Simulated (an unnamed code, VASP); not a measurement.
# BaWO4 in two plane-wave programs

Aim: how closely do two programs agree when they are given the same cell, functional and k mesh? The cell is taken from a series of runs on this material, whose earlier steps may have relaxed, scaled, displaced or heated it; both programs get it as it stands.

Program: the unnamed code. Level of theory: plane waves, with VASP 6.6.1 beside it; PBE0. Results are calculated unless marked as measured.

In doubt: the hybrid run may have settled on a false gap or state, so the values of those runs are not to be relied on.

### 1. The structure

The cell holds 96 atoms: 16 Ba, 16 W and 64 O. Its edges and angles: a = 11.213 Å, b = 11.213 Å, c = 12.553 Å, α = 90.0°, β = 90.0°, γ = 90.0°. It derives from BaWO4 (BaWO4 (I4_1/a)). Nearest the centre at fractional (0.276, 0.411, 0.750): W22 at 1.04 Å, O40 at 1.44 Å, O47 at 1.45 Å, O54 at 2.54 Å, O61 at 2.55 Å, O36 at 2.81 Å, O41 at 2.88 Å, Ba9 at 3.09 Å. The cell carries charge +1.

### 2. The unnamed code: single point, PBE0

The unnamed code runs on its default PAW (the set named soft_2) files.

With cell and atoms fixed, the geometry can't cause a difference; cores, projectors, grids and the points listed under the comparison can.

Input file input.yaml:

```yaml
crystal:
  lattice:
    - [11.21261768, 0.0, 0.0]
    - [0.0, 11.21261768, 0.0]
    - [0.0, 0.0, 12.55308714]
  atoms:
    - { symbol: Ba, position: [0.0, 0.25, 0.75] }
    - { symbol: Ba, position: [0.25, 0.0, 0.25] }
[... 1 atom line left out ...]
    - { symbol: Ba, position: [0.25, 0.25, 0.0] }
    - { symbol: W, position: [0.0, 0.25, 0.25] }
[... 1 atom line left out ...]
    - { symbol: W, position: [0.0, 0.0, 0.0] }
    - { symbol: W, position: [0.25, 0.25, 0.5] }
    - { symbol: O, position: [0.06417, 0.115619, 0.920508] }
[... 3 atom lines left out ...]
    - { symbol: O, position: [0.06417, 0.365619, 0.329492] }
[... 1 atom line left out ...]
    - { symbol: O, position: [0.115619, 0.18583, 0.170508] }
[... 2 atom lines left out ...]
    - { symbol: O, position: [0.384381, 0.06417, 0.079492] }
[... 1 atom line left out ...]
    - { symbol: O, position: [0.365619, 0.18583, 0.579492] }
[... 1 atom line left out ...]
    - { symbol: O, position: [0.384381, 0.31417, 0.170508] }
    - { symbol: O, position: [0.18583, 0.384381, 0.829492] }
    - { symbol: O, position: [0.43583, 0.134381, 0.329492] }
[... 5 atom lines left out ...]
    - { symbol: W, position: [0.25, 0.5, 0.75] }
    - { symbol: W, position: [0.0, 0.5, 0.0] }
[... 1 atom line left out ...]
    - { symbol: O, position: [0.06417, 0.615619, 0.920508] }
    - { symbol: O, position: [0.31417, 0.865619, 0.420508] }
    - { symbol: O, position: [0.18583, 0.634381, 0.420508] }
    - { symbol: O, position: [0.43583, 0.884381, 0.920508] }
[... 1 atom line left out ...]
    - { symbol: O, position: [0.31417, 0.615619, 0.829492] }
[... 1 atom line left out ...]
    - { symbol: O, position: [0.365619, 0.93583, 0.670508] }
    - { symbol: O, position: [0.134381, 0.81417, 0.579492] }
[... 1 atom line left out ...]
    - { symbol: O, position: [0.115619, 0.93583, 0.079492] }
    - { symbol: O, position: [0.365619, 0.68583, 0.579492] }
    - { symbol: O, position: [0.134381, 0.56417, 0.670508] }
    - { symbol: O, position: [0.384381, 0.81417, 0.170508] }
    - { symbol: O, position: [0.18583, 0.884381, 0.829492] }
[... 1 atom line left out ...]
    - { symbol: Ba, position: [0.5, 0.25, 0.75] }
[... 1 atom line left out ...]
    - { symbol: Ba, position: [0.5, 0.0, 0.5] }
[... 2 atom lines left out ...]
    - { symbol: W, position: [0.75, 0.0, 0.75] }
[... 1 atom line left out ...]
    - { symbol: W, position: [0.75, 0.25, 0.5] }
    - { symbol: O, position: [0.56417, 0.115619, 0.920508] }
    - { symbol: O, position: [0.81417, 0.365619, 0.420508] }
[... 1 atom line left out ...]
    - { symbol: O, position: [0.93583, 0.384381, 0.920508] }
    - { symbol: O, position: [0.56417, 0.365619, 0.329492] }
[... 1 atom line left out ...]
    - { symbol: O, position: [0.615619, 0.18583, 0.170508] }
[... 1 atom line left out ...]
    - { symbol: O, position: [0.634381, 0.31417, 0.579492] }
[... 2 atom lines left out ...]
    - { symbol: O, position: [0.865619, 0.18583, 0.579492] }
[... 3 atom lines left out ...]
    - { symbol: O, position: [0.93583, 0.134381, 0.329492] }
    - { symbol: Ba, position: [0.5, 0.75, 0.75] }
[... 1 atom line left out ...]
    - { symbol: Ba, position: [0.5, 0.5, 0.5] }
    - { symbol: Ba, position: [0.75, 0.75, 0.0] }
[... 2 atom lines left out ...]
    - { symbol: W, position: [0.5, 0.5, 0.0] }
[... 1 atom line left out ...]
    - { symbol: O, position: [0.56417, 0.615619, 0.920508] }
[... 11 atom lines left out ...]
    - { symbol: O, position: [0.634381, 0.56417, 0.670508] }
[... 2 atom lines left out ...]
    - { symbol: O, position: [0.93583, 0.634381, 0.329492] }
  host:
    repeats: [2, 2, 1]
    atoms:
      - { symbol: Ba, position: [0.0, 0.5, 0.75] }
      - { symbol: Ba, position: [0.5, 0.0, 0.25] }
      # ... 22 more atoms of the perfect host
total_charge: 1
basis:
  ecutwfc: 420
  xc_grid: 2
hamiltonian:
  xc: pbe0
kpoints:
  mp_grid: { grid: [1, 1, 1] }
magnetization:
  spin_polarized: true
  initial_magnetization: 1
  spin_locking: { lock_magnetization: hard }
scf:
  occupations: { method: fermi_dirac, width: 0.01 }
  max_iter: 80
output:
  forces: true
  charged_corrections:
    epsilon: 3.54
    static_epsilon: [9.93, 9.93, 8.24]
    defect_position: [0.276313, 0.41094, 0.75]
  eigenvalues: true
checkpoint:
  write: "../qp1_M1_ideal.hrelax_smeared.run"
  compress: false
  write_wavefunctions: true
  write_every: 100000
```

Launch:

```bash
> dft run input.yaml --threads 32 --pin off --max-ram 131891MiB --backend cuda --events-out ev --progress --plain --runs-dir out
```

Numbers of over 12 decimals in the logs are rounded to 6 here.

The log of the run:

```text
Engine: dft, aarch64-unknown-linux-gnu
Pseudopotentials: kind: paw
Pseudopotential: Ba, paw, valence charge 10, recommended cutoff 420 eV (normal), Ba.paw
Pseudopotential: W, paw, valence charge 14, recommended cutoff 420 eV (normal), W.paw
Pseudopotential: O, paw, valence charge 6, recommended cutoff 420 eV (normal), O.paw
Functional definition: PBE0
  parameter a = 0.25
  parameter kappa = 0.804
  parameter beta = 0.066725
  exchange = (1 - a)*pbe_x(kappa = kappa, mu = beta*pi^2/3) + a*exact_x
  correlation = pbe_c(beta = beta)
device memory: the entry about to start is reckoned to put 6.9 GiB on a device that reports 182.5 GiB free
GPU FFT provider: cuFFT
GPU libraries: cuBLAS 13.8.1, cuFFT 12.4.0, cuSOLVER 12.3.2
GPU matrix products: emulated (plane waves: as basis.precision tells), large ones in fixed point in workspaces of 1.00 GiB
Crystal: 96 atoms, lattice volume = 1578.209 Å³
Basis set: ecut = 420 eV, 30789 PW (Γ), exchange–correlation on 150×150×180 points (8 copies of the dense FFT grid, shifted against one another)
Bands: 480, of which v1, the nominal top of the filled ones, is band 384 counted from 1 (383 counted from 0)
Symmetry: 64 space group operations
Space group: I41/a (ITA 88), of the structure as read, at distance tolerance 1.2e-4 Å
Magnetic group: BNS 88.81 (UNI 741), of the structure as read, at distance tolerance 1.2e-4 Å
k-points: 1
Non-local potential: Ba, projectors of the file, l = 0: 3, l = 1: 2, l = 2: 2, l = 3: 2
Non-local potential: W, projectors of the file, l = 0: 3, l = 1: 2, l = 2: 2, l = 3: 1
Non-local potential: O, projectors of the file, l = 0: 2, l = 1: 2, l = 2: 1
PAW form: soft (Blöchl's): semilocal exchange-correlation on the pseudo side does not see the compensation charge
PAW frozen core: Ba, regenerated for the run's functional, and the local potential with it (the file was generated under x = pbe(κ = 0.804, μ = 0.219515), c = pbe(β = 0.066725))
PAW frozen core: W, regenerated for the run's functional, and the local potential with it (the file was generated under x = pbe(κ = 0.804, μ = 0.219515), c = pbe(β = 0.066725))
PAW frozen core: O, regenerated for the run's functional, and the local potential with it (the file was generated under x = pbe(κ = 0.804, μ = 0.219515), c = pbe(β = 0.066725))
PAW one-centre angular grid: Ba, 194 points (default); XC on 64 Gauss nodes
PAW one-centre angular grid: W, 590 points (default); XC on 64 Gauss nodes
PAW one-centre angular grid: O, 110 points (default); XC on 64 Gauss nodes
Initial density: superposition of atomic densities (chi_scale 0.1, normalization cell, long waves kept (reshape's long-wave potential 0.02 eV rms))
Starting moments: Σ|m| = 1 μB on 96 of 96 sites
Initial wavefunctions: pseudopotential atomic-orbital guess
GPU buffer pool allocated for 506250 grid points (all kernels)
GPU transforms: local potential and band sums: pruned to the plane-wave sphere, on 75×75×81
Functional: x = pbe(κ = 0.804, μ = 0.219515), c = pbe(β = 0.066725), warm-up for x = 0.75 pbe(κ = 0.804, μ = 0.219515) + 0.25 exact, c = pbe(β = 0.066725)
iter 1 solved again at ethr=3.35e-2 eV; its pass at ethr=1.00e-1 eV (dr2=2.57e2 eV) is discarded
SCF iter   1: F=—  HF=-297838.837493 eV  |Δ(HF+E_count)|=         —  Δρ=4.45e-2 (↑4.45e-2 ↓4.40e-2)  dr2=2.59e2  dr2_m=1.03e-2  M=1.000 μB ∫|m|=1.038 μB  Hψ=5313
preconditioner: auto → none  [insulator: Δε(μ)=5.473 eV  Ē_g=13.169 eV  σ=0.010 eV  W_gap=0.51  n_scr=380 (ndim 8)  ℏωp=23.0 eV  f_vac=0.000  D(μ)=52.46/eV (n_scr^D=388)]
SCF iter   2: F=—  HF=-297776.796727 eV  |Δ(HF+E_count)|=    6.20e1  Δρ=2.43e-2 (↑2.38e-2 ↓2.43e-2)  dr2=3.04e1  dr2_m=4.59e-3  M=1.000 μB ∫|m|=1.069 μB  Hψ=2793
preconditioner: auto → Kerker (q_TF=auto, 2.419 Å⁻¹)  [metal: Δε(μ)=0.000 eV  Ē_g=12.118 eV  σ=0.010 eV  W_gap=0.00  n_scr=380 (ndim 8)  ℏωp=23.0 eV  f_vac=0.001  D(μ)=50.01/eV (n_scr^D=380)]
spin=Collinear: Kerker preconditioning applied to the charge; magnetization (m = ρ↑ − ρ↓) channel mixes plain (no charge-response kernel on spin).
SCF iter   3: F=—  HF=-297774.090035 eV  |Δ(HF+E_count)|=    2.71e0  Δρ=1.48e-2 (↑1.45e-2 ↓1.48e-2)  dr2=1.47e1  dr2_m=3.10e-3  M=1.000 μB ∫|m|=1.097 μB  Hψ=2053
iter 4 solved again at ethr=1.84e-4 eV; its pass at ethr=1.92e-3 eV (dr2=1.41e0 eV) is discarded
SCF iter   4: F=—  HF=-297770.808069 eV  |Δ(HF+E_count)|=    3.28e0  Δρ=3.59e-3 (↑3.57e-3 ↓3.59e-3)  dr2=1.39e0  dr2_m=5.94e-5  M=1.000 μB ∫|m|=1.190 μB  Hψ=5077
SCF iter   5: F=—  HF=-297770.731200 eV  |Δ(HF+E_count)|=   7.69e-2  Δρ=1.20e-3 (↑1.20e-3 ↓1.20e-3)  dr2=1.48e-1  dr2_m=1.33e-6  M=1.000 μB ∫|m|=1.204 μB  Hψ=2259
SCF iter   6: F=—  HF=-297770.809306 eV  |Δ(HF+E_count)|=   7.81e-2  Δρ=4.75e-4 (↑4.67e-4 ↓4.75e-4)  dr2=1.75e-2  dr2_m=2.07e-6  M=1.000 μB ∫|m|=1.205 μB  Hψ=2897
[...]
SCF iter  16: F=—  HF=-297792.594413 eV  |Δ(HF+E_count)|=   1.77e-8  Δρ=4.12e-7 (↑3.68e-7 ↓4.12e-7)  dr2=1.39e-8  dr2_m=6.90e-10  M=1.000 μB ∫|m|=1.527 μB sched 1.00e-12)  Hψ=1753
SCF iter  17: F=—  HF=-297792.594413 eV  |Δ(HF+E_count)|=   2.62e-8  Δρ=3.69e-7 (↑2.07e-7 ↓3.69e-7)  dr2=8.58e-9  dr2_m=7.39e-10  M=1.000 μB ∫|m|=1.527 μB sched 1.00e-12)  Hψ=1984
[...]
SCF iter  34: F=—  HF=-297792.594413 eV  |Δ(HF+E_count)|=  4.07e-10  Δρ=1.46e-7 (↑8.72e-8 ↓1.46e-7)  dr2=2.03e-9  dr2_m=2.14e-11  M=1.000 μB ∫|m|=1.527 μB sched 1.00e-12)  Hψ=1729  recentre
SCF iter  35: F=—  HF=-297792.594413 eV  |Δ(HF+E_count)|=  3.49e-10  Δρ=3.69e-8 (↑1.94e-8 ↓3.69e-8)  dr2=1.36e-11  dr2_m=9.37e-12  M=1.000 μB ∫|m|=1.527 μB sched 1.00e-12)  Hψ=1727
SCF iter  36: F=—  HF=-297792.594413 eV  |Δ(HF+E_count)|=    0.00e0  Δρ=2.27e-8 (↑1.75e-8 ↓2.27e-8)  dr2=2.57e-11  dr2_m=1.83e-12  M=1.000 μB ∫|m|=1.527 μB sched 1.00e-12)  Hψ=1727
SCF iter  37: F=—  HF=-297792.594413 eV  |Δ(HF+E_count)|=  1.16e-10  Δρ=8.45e-9 (↑8.21e-9 ↓8.45e-9)  dr2=5.27e-12  dr2_m=1.15e-13  M=1.000 μB ∫|m|=1.527 μB sched 1.00e-12)  Hψ=1727
SCF iter  38: F=-297792.594413 eV  HF=-297792.594413 eV  |Δ(HF+E_count)|=  1.16e-10  Δρ=4.43e-9 (↑4.43e-9 ↓3.19e-9)  dr2=5.95e-13  dr2_m=7.23e-14  M=1.000 μB ∫|m|=1.527 μB sched 1.00e-12)  Hψ=1727
SCF 14 converged in 38 iterations: F = -297792.594413 eV  dr2 = 5.95e-13
  Residual-converged pass: ⟨swp⟩=4.0  Hψ=2616  notcnv=0  max |occ|·‖R‖ = 7.5e-9 eV (tolerance 1.0e-8 eV)  dr2=6.51e-13  dr2_m=1.08e-13  dr2_onsite=3.41e-14  max |Δocc| = 2.5e-24
  greatest PAW one-centre occupation: 0.998 electrons in one spin orbital (limit 2), on the W atom at site 77 (counted from 0), in its partial waves of l = 0
hybrid outer 5: dexx = +2.975e-5 eV, tail = 1.41e-7 eV, Δε = 1.31e-3 eV (about 3.29e-4 eV left of the loop's levels), ΔF = 4.86e-3 eV/Å (tail 3.55e-2)
exact exchange: an outer loop of this run ended on a state whose frontier levels can be filled otherwise, and a further loop was made from that state with electrons moved between them. It converged no lower than the two loops' stops tell apart, in 105 SCF iterations, so its state is not used
device memory: the entry about to start is reckoned to put 8.7 GiB (of the 9.1 GiB reckoned in all, the device holds 0.4 GiB already) on a device that reports 182.1 GiB free
at 10 of the mixer's solves, all of them in the SCFs whose states led to this one, it left a direction of its history that read negative out of its fit and stepped the other way along it
WARN: the filled states extend beyond the cell (their overlap across the Brillouin zone is 0.000, against 0 in a metal and nearly 1 for localised states). With one k-point a hybrid's gap, moments and forces can then be wrong. Use a denser k-mesh, or a larger cell for a defect
The gap between the highest filled level (band 382 at σ=↓ k=0, 4.796 eV) and the lowest unfilled level (band 383 at σ=↓ k=0, 5.466 eV) of the accepted state, 0.670 eV, is smaller than 0.735 eV, by which the exchange kernel's term at q+G=0 lowers a full level on this exchange mesh (bands and k-points counted from 0, the k-points as the SCF solved them, reduced by symmetry). At such a gap a filling with electrons moved
this state was not tested for a lower state beside it, because the functional holds exact exchange (a hybrid, or Hartree-Fock), whose exchange loop this test does not read (fock_operator); the stability check (scf.self_checks: high) cannot read this state: a pseudopotential is PAW: the check reads norm-conserving sets alone
hybrid SCF converged: 4 outer / 102 inner (+0 warm-up), last move |dexx| = 6.80e-12 eV, tail = 8.38e-11 eV
Magnetization: 1.0000 μB (384.0000 up, 383.0000 down)
Absolute magnetization: 1.5316 μB (∫|ρ↑−ρ↓|, with the PAW one-centre terms)
Spin contamination: 0.0041 ħ² per cell (⟨S²⟩ above its minimum at these occupations)
Per-site moments (μB) at R_I (Å): [(-1.5102303839420287e-6, 1.119795), (-1.5113185415692757e-6, 1.119795), (-1.5113012047190843e-6, 1.119795), (-1.5111168256862197e-6, 1.119795), (-0.00400563, 0.737219), (-0.00400571, 0.737219), (-0.00400572, 0.737219), (-0.00400563, 0.737219), (0.028623, 0
Free energy (F): -297792.594413 eV
Frozen-core exchange: fock
Harris-Foulkes:  -297792.594413 eV  (|F-HF|=0.00e0)
Internal energy: -297792.594413 eV  (E = F + TS)
E sigma→0 (E₀):  -297792.594413 eV
Fermi energy:    5.130940 (↑ 8.223023, ↓ 5.130940) eV
--- Per-component energies (eV) ---
  E_band       = -7403.731957
  E_kinetic    = 21074.652149
  E_local      = -52447.945797  (includes V_loc(G=0)·N_el)
  E_nonlocal   = 3908.813740
  E_hartree    = 19315.995274
  E_xc         = -8995.090016
  E_vxc        = -9252.690174  (∫ρ·V_xc dr)
  E_exx        = -2499.742900  (= α·E_x^exact, valence–valence)
  E_paw        = -230891.365971  (= ΣΔE_a)
  E_vpaw       = -4319.220764  (= ΣTr[D̂ρ^β])
  E_aug_tail   = 0.154141  (compensation charges beyond the density's cutoff)
  E_ewald      = -47206.958259
  E_core_change = -51.106775  (= ΣΔE_core)
  E_smearing   = -0.000000  (= −TS)
  E_closure    = 0.000000  (closes the sum)
  E_deformation_potential = 16.054021  (in the stress; not in F)
  Σ components = -297792.594413   (vs F -297792.594413, Δ=0.00e0)
--- Forces (eV/Å), atoms counted from 1 ---
  atom   1  Ba    -0.00000002     0.00000001    -0.05306737
  atom   2  Ba    -0.00000002     0.00000001    -0.05306280
  atom   3  Ba    -0.00000001    -0.00000002     0.05306293
  atom   4  Ba     0.00000001     0.00000002     0.05306732
  atom   5  W      0.00000004     0.00000039    -0.19846245
  atom   6  W     -0.00000006    -0.00000014    -0.19847161
  [... 90 more lines of this table ...]
  max |Σ_I F_I| component: 1.00e-7 eV/Å
--- Charged-cell corrections in eV (Makov–Payne, q = +1.000 e, ε = 3.540 of the electrons, [9.930, 9.930, 8.240] with the ions) ---
  F (periodic)     = -297792.594413  (uncorrected; the corrections below are reported, never added to it)
  E_corr1          = +0.493478  (monopole, q²α_M/2εL)
  F Makov-Payne    = n/a  (the rows are of the electrons' constant alone; dft place-levels tells what screens the charge)
  no potential alignment in this run, which stands beside a crystal: run the host's input off dft write-host-input, and read the two finished runs by dft place-levels (neither reads a slab, a wire or a sheet, whose cell leaves a vacuum)
--- Band table (eV) ---
  k-point 0 ↑: bands = ["-71.8226", "-71.8225", "-71.8225", "-71.8225", "-71.8225", "-71.8225", "-71.8225", "-71.8224", "-71.8224", "-71.8224", "-71.8224", "-71.8224", "-71.8224", "-71.8224", "-71.822
  k-point 0 ↓: bands = ["-71.8288", "-71.8288", "-71.8288", "-71.8288", "-71.8288", "-71.8287", "-71.8287", "-71.8287", "-71.8287", "-71.8287", "-71.8287", "-71.8287", "-71.8287", "-71.8287", "-71.828
```

Wall time 2.1 min (1 × NVIDIA GB200 with 32 threads of Arm Neoverse V2, shared host).

In the SCF lines HF is the Harris–Foulkes energy and dr2 the Hartree energy of the density residual, in eV; the loop may stop once dr2 is under the threshold and the program's other checks hold. Hψ counts applications of the Hamiltonian.

(Part 1 of 2 ends here.)

[Lines on the potential files, build, host, timing and source positions are cut from VASP's logs without a mark.]

[Logs are printed without paths, hosts, clocks, repeated set-up lines and the standing remarks that a program may print on its own settings, such as how far it seeks lower states.]

[Hosts, paths, dates, database ids (printed as entryN), source tags and the programs' standing remarks are cut or masked in the printed files.]

[VASP runs that did not converge can be left out without a line of their own.]
